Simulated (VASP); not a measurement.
# KLuO2 (R-3m) in VASP: single point with PBEsol

Aim: the single point of KLuO2 with PBEsol.

Everything below comes from runs of VASP 6.6.1. Logs are shortened: lines on timing, memory, paths and dates and some standing lists are left out, and cuts for length are marked.

## Step 1: The cell of the first run

It takes space group R-3m (No. 166, trigonal). The conventional cell has a = 3.357 Å, b = 3.357 Å, c = 18.409 Å, α = 90.00°, β = 90.00°, γ = 120.00°. K (site symmetry -3m) has 6 O at 2.74 Å and 6 K at 3.36 Å and 6 Lu at 3.63 Å within 3.7 Å. Lu (site symmetry -3m) has 6 O at 2.25 Å within 3.0 Å. O (site symmetry 3m) has 3 Lu at 2.25 Å and 3 K at 2.74 Å and 3 O at 2.99 Å within 3.0 Å.

## Step 2: Single point, PBEsol

Contents of INCAR:

```
SYSTEM = KLuO2
PREC = Accurate
ENCUT = 520
EDIFF = 1E-6
ISMEAR = -1
SIGMA = 0.02
LREAL = .False.
LASPH = .True.
NELM = 80
ALGO = Normal
ISIF = 2
LWAVE = .False.
LCHARG = .False.
GGA = PS
NBANDS = 31
```

Contents of KPOINTS:

```
Automatic mesh
0
Gamma
  8 8 8
  0 0 0
```

Contents of POSCAR:

```
KLuO2
1.0
    1.6786932298      0.9691939881      6.1364221700
   -1.6786932298      0.9691939881      6.1364221700
    0.0000000000     -1.9383879762      6.1364221700
K Lu O
1 1 2
Direct
    0.0000000000      0.0000000000      0.0000000000
    0.5000000000      0.5000000000      0.5000000000
    0.2283849822      0.2283849822      0.2283849822
    0.7716150178      0.7716150178      0.7716150178
```

Potentials or basis: VASP PAW PBE potentials, release 64 (K_sv, Lu, O).

Run with:

```bash
$ cat potpaw_PBE.64/K_sv/POTCAR potpaw_PBE.64/Lu/POTCAR potpaw_PBE.64/O/POTCAR > POTCAR
$ mpirun -np 1 vasp_std > vasp.out
```

OUTCAR:

```text
SYSTEM = KLuO2
   PREC = Accurate
   ENCUT = 520
   EDIFF = 1E-6
   ISMEAR = -1
   LREAL = .False.
   LASPH = .True.
   NELM = 80
   ISIF = 2
   GGA = PS

 ion  position               nearest neighbor table
   1  0.000  0.000  0.000-   4 2.74   3 2.74   4 2.74   4 2.74   3 2.74   3 2.74   2 3.63   2 3.63
                             2 3.63   2 3.63   2 3.63   2 3.63
   2  0.500  0.500  0.500-   3 2.25   4 2.25   3 2.25   3 2.25   4 2.25   4 2.25   1 3.63   1 3.63
                             1 3.63   1 3.63   1 3.63   1 3.63
   3  0.228  0.228  0.228-   2 2.25   2 2.25   2 2.25   1 2.74   1 2.74   1 2.74
   4  0.772  0.772  0.772-   2 2.25   2 2.25   2 2.25   1 2.74   1 2.74   1 2.74

  LATTYP: Found a trigonal (rhomboedric) cell.
 ALAT       =     6.4352952531
 COS(alpha) =     0.8639070215

  Lattice vectors:

 A1 = (   1.6786932298,   0.9691939881,   6.1364221700)
 A2 = (  -1.6786932298,   0.9691939881,   6.1364221700)
 A3 = (   0.0000000000,  -1.9383879762,   6.1364221700)

Analysis of symmetry for initial positions (statically):
=====================================================================
 Subroutine PRICEL returns:
 Original cell was already a primitive cell.

 Routine SETGRP: Setting up the symmetry group for a
 trigonal (rhombohedral) supercell.

 Subroutine GETGRP returns: Found 12 space group operations
 (whereof 12 operations were pure point group operations)
 out of a pool of 12 trial point group operations.

The static configuration has the point symmetry D_3d.

Analysis of symmetry for dynamics (positions and initial velocities):
=====================================================================
 Subroutine PRICEL returns:
 Original cell was already a primitive cell.

 Routine SETGRP: Setting up the symmetry group for a
 trigonal (rhombohedral) supercell.

 Subroutine GETGRP returns: Found 12 space group operations
 (whereof 12 operations were pure point group operations)
 out of a pool of 12 trial point group operations.

The dynamic configuration has the point symmetry D_3d.

 Subroutine INISYM returns: Found 12 space group operations
 (whereof 12 operations are pure point group operations),
 and found     1 'primitive' translations

----------------------------------------------------------------------------------------

                                     Primitive cell

  volume of cell :      59.9030

  direct lattice vectors                    reciprocal lattice vectors
     1.678693230  0.969193988  6.136422170     0.297850728  0.171964198  0.054320470
    -1.678693230  0.969193988  6.136422170    -0.297850728  0.171964198  0.054320470
     0.000000000 -1.938387976  6.136422170     0.000000000 -0.343928396  0.054320470

  length of vectors
     6.435295253  6.435295253  6.435295253     0.348191692  0.348191692  0.348191692

  position of ions in fractional coordinates (direct lattice)
     0.000000000  0.000000000  0.000000000
     0.500000000  0.500000000  0.500000000
     0.228384982  0.228384982  0.228384982
     0.771615018  0.771615018  0.771615018

  ion indices of the primitive-cell ions
   primitive index   ion index
                 1           1
                 2           2
                 3           3
                 4           4

----------------------------------------------------------------------------------------

 KPOINTS: Automatic mesh

Automatic generation of k-mesh.
 Grid dimensions read from file:
 generate k-points for:    8    8    8

 Generating k-lattice:

  Cartesian coordinates                     Fractional coordinates (reciprocal lattice)
     0.037231341  0.021495525  0.006790059     0.125000000  0.000000000  0.000000000
    -0.037231341  0.021495525  0.006790059     0.000000000  0.125000000  0.000000000
     0.000000000 -0.042991049  0.006790059     0.000000000  0.000000000  0.125000000

  Length of vectors
     0.043523962  0.043523962  0.043523962

  Shift w.r.t. Gamma in fractional coordinates (k-lattice)
     0.000000000  0.000000000  0.000000000

 Subroutine IBZKPT returns following result:
 ===========================================

 Found     65 irreducible k-points:

 Following reciprocal coordinates:
            Coordinates               Weight
  0.000000  0.000000  0.000000      1.000000
  0.125000 -0.000000  0.000000      6.000000
  0.250000 -0.000000  0.000000      6.000000
  0.375000 -0.000000  0.000000      6.000000
  0.500000 -0.000000  0.000000      3.000000
  0.125000  0.125000  0.000000      6.000000
[... 16 lines left out ...]
  0.250000  0.125000  0.125000      6.000000
  0.375000  0.125000  0.125000      6.000000
 [... further k-points ...]
   k-points           NKPTS =     65   k-points in BZ     NKDIM =     65   number of bands    NBANDS=     31
   number of dos      NEDOS =    301   number of ions     NIONS =      4
   total plane-waves  NPLWV = 110592
   dimension x,y,z NGX =    48 NGY =   48 NGZ =   48
   dimension x,y,z NGXF=    96 NGYF=   96 NGZF=   96
   ions per type =               1   1   2
   NGX,Y,Z   is equivalent  to a cutoff of  12.40, 12.40, 12.40 a.u.
   NGXF,Y,Z  is equivalent  to a cutoff of  24.80, 24.80, 24.80 a.u.
 SYSTEM =  KLuO2
   PREC   = accura    normal or accurate (medium, high low for compatibility)
   ISTART =      0    job   : 0-new  1-cont  2-samecut
   ICHARG =      2    charge: 1-file 2-atom 10-const
   ISPIN  =      1    spin polarized calculation?
   LNONCOLLINEAR =      F non collinear calculations
   LSORBIT =      F    spin-orbit coupling
   LASPH  =      T    aspherical Exc in radial PAW
   ENCUT  =  520.0 eV  38.22 Ry    6.18 a.u.  11.97 11.97 11.97*2*pi/ulx,y,z
   NELM   =     80;   NELMIN=  2; NELMDL= -5     # of ELM steps
   EDIFF  = 0.1E-05   stopping-criterion for ELM
   LREAL  =      F    real-space projection
   EDIFFG = 0.1E-04   stopping-criterion for IOM
   NSW    =      0    number of steps for IOM
   IBRION =     -1    ionic relax: 0-MD 1-quasi-New 2-CG
   NFREE  =      0    steps in history (QN), initial steepest desc. (CG)
   ISIF   =      2    stress and relaxation
   ISYM   =      2    0-nonsym 1-usesym 2-fastsym
   POTIM  = 0.5000    time-step for ionic-motion
   TEBEG  =    0.0;   TEEND  =   0.0 temperature during run
   PSTRESS=    0.0 pullay stress
   NELECT =      46.0000    total number of electrons
   NUPDOWN=      -1.0000    fix difference up-down
   EMIN   =  10.00;   EMAX   =-10.00  energy-range for DOS
   EFERMI =   0.00;   METHOD = LEGACY
   ISMEAR =    -1;   SIGMA  =   0.02  broadening in eV -4-tet -1-fermi 0-gaus
   EFERMI_NEDOS =   21; number of points for ismear=-14 and -15
   IALGO  =     38    algorithm
   IMIX   =      4    mixing-type and parameters
     AMIX     =   0.40;   BMIX     =  1.00
     AMIX_MAG =   1.60;   BMIX_MAG =  1.00
  volume/ion in A,a.u.               =      14.98       101.06
  Fermi-wavevector in a.u.,A,eV,Ry     =   1.499148  2.832980 30.578354  2.247446
  Thomas-Fermi vector in A             =   2.610816
   LORBIT       =      0    0 simple, 1 ext, 2 COOP (PROOUT), +10 PAW based schemes
   GGA     = PS    functional components
   LHFCALC =     F    Hartree Fock is set to
   AEXX    =    0.0000 exact exchange contribution
   IVDW    =     0    specifies the selected vdW correction
   LEPSILON=     F    determine dielectric tensor
   LRPA    =     F    only Hartree local field effects (RPA)
 non-spin polarized calculation
  energy-cutoff  :      520.00
  volume of cell :       59.90
 maximum number of plane-waves:      1643
   NGX = 23   NGY = 23   NGZ = 23

 number of electron      46.0000009 magnetization

 Free energy of the ion-electron system (eV)
  ---------------------------------------------------
  ext. energy  EPLUGINS =         0.00000000
  ---------------------------------------------------
  free energy    TOTEN  =       -27.71867315 eV

  energy without entropy =      -27.71867315  energy(sigma->0) =      -27.71867315

 E-fermi :   1.5916     XC(G=0): -10.8876

 val. band max:        1.1122605829   @ k =   0.0000   0.0000   0.0000
 cond. band min:       4.7450868862   @ k =   0.5000   0.5000   0.0000
 fundamental gap:      3.6328263033
 Fermi energy:         1.5916096547

 k-point     1 :       0.0000    0.0000    0.0000
  band No.  band energies     occupation
      1     -52.0805      2.00000
      2     -27.5288      2.00000
      3     -23.1958      2.00000
      4     -22.5842      2.00000
      5     -22.5842      2.00000
      6     -15.2466      2.00000
[... 23 lines left out ...]
     30       9.9584      0.00000
     31       9.9584      0.00000

 k-point     2 :       0.1250   -0.0000    0.0000
  band No.  band energies     occupation
      1     -52.0753      2.00000
      2     -27.5041      2.00000
      3     -23.1606      2.00000
      4     -22.7227      2.00000
      5     -22.6065      2.00000
      6     -15.0794      2.00000
[... 23 lines left out ...]
     30      10.2891      0.00000
     31      10.5144      0.00000

 k-point     3 :       0.2500   -0.0000    0.0000
  band No.  band energies     occupation
      1     -52.0629      2.00000
      2     -27.4435      2.00000
      3     -23.0939      2.00000
      4     -23.0130      2.00000
      5     -22.6601      2.00000
      6     -14.7727      2.00000
[... 23 lines left out ...]
     30      10.2181      0.00000
     31      11.0322      0.00000

 k-point     4 :       0.3750   -0.0000    0.0000
  band No.  band energies     occupation
      1     -52.0504      2.00000
      2     -27.3817      2.00000
      3     -23.3283      2.00000
      4     -22.9718      2.00000
      5     -22.7130      2.00000
      6     -14.8636      2.00000
[... 635 lines left out ...]
     30       9.9644      0.00000
     31       9.9644      0.00000

 k-point    23 :       0.2500    0.1250    0.1250
  band No.  band energies     occupation
      1     -52.0753      2.00000
      2     -27.5045      2.00000
      3     -23.1587      2.00000
      4     -22.7228      2.00000
      5     -22.6066      2.00000
      6     -15.1148      2.00000
[... 23 lines left out ...]
     30      10.2554      0.00000
     31      10.2974      0.00000

 k-point    24 :       0.3750    0.1250    0.1250
  band No.  band energies     occupation
      1     -52.0629      2.00000
      2     -27.4438      2.00000
      3     -23.0935      2.00000
      4     -23.0122      2.00000
      5     -22.6601      2.00000
      6     -14.7678      2.00000
[... 23 lines left out ...]
     30       9.9836      0.00000
     31      10.9289      0.00000

 [... further k-points ...]

------------------------ aborting loop because EDIFF is reached ----------------------------------------

  FORCE on cell =-STRESS in cart. coord.  units (eV):
  Direction    XX          YY          ZZ          XY          YZ          ZX
  --------------------------------------------------------------------------------------
  -------------------------------------------------------------------------------------
  Total        0.2954823      0.2954823      0.2353461     -0.0000000      0.0000000      0.0000000
  in kB        7.9030290      7.9030290      6.2946134     -0.0000000      0.0000000      0.0000000
  external PRESSURE =       7.3668905 kB  Pullay stress =       0.0000000 kB

 VOLUME and BASIS-vectors are now :
 -----------------------------------------------------------------------------
  energy-cutoff  :      520.00
  volume of cell :       59.90
      direct lattice vectors                 reciprocal lattice vectors
     1.678693230  0.969193988  6.136422170     0.297850728  0.171964198  0.054320470
    -1.678693230  0.969193988  6.136422170    -0.297850728  0.171964198  0.054320470
     0.000000000 -1.938387976  6.136422170     0.000000000 -0.343928396  0.054320470

 POSITION                                       TOTAL-FORCE (eV/Angst)
 -----------------------------------------------------------------------------------
      0.00000      0.00000      0.00000         0.000000      0.000000      0.000000
      0.00000      0.00000      9.20463         0.000000     -0.000000      0.000000
      0.00000      0.00000      4.20440         0.000000      0.000000      0.053511
      0.00000      0.00000     14.20487         0.000000      0.000000     -0.053511
 -----------------------------------------------------------------------------------
    total drift:                                0.000000      0.000000      0.000000

  FREE ENERGIE OF THE ION-ELECTRON SYSTEM (eV)
  ---------------------------------------------------
  free  energy   TOTEN  =       -27.7186731480 eV

  energy  without entropy=      -27.7186731480  energy(sigma->0) =      -27.71867315
```

Wall time 5.2 min (1 thread of Intel Xeon Platinum 8375C at 2.90GHz (Ice Lake), shared host); peak memory 0.4 GiB.

Results:

| Item | Value |
| --- | --- |
| Free energy | -27.7187 eV |
| Pressure | 0.7 GPa |
| Largest force | 0.054 eV/Å |
| Band gap on the k mesh | 3.63 eV (least direct gap 3.67 eV) |

Forces in eV/Å, atoms in the order of the input:
```
K    0.000  0.000  0.000
Lu   0.000  0.000  0.000
O    0.000  0.000  0.054
O    0.000  0.000 -0.054
```

Stress tensor (GPa, compression positive):
```
0.79 0.00 0.00
0.00 0.79 0.00
0.00 0.00 0.63
```

Caveat: the PAW data sets were made with another functional, which shifts forces and pressure a little; spin-orbit coupling is left out, which moves the levels of the heavy elements. A k mesh can miss the band edges.
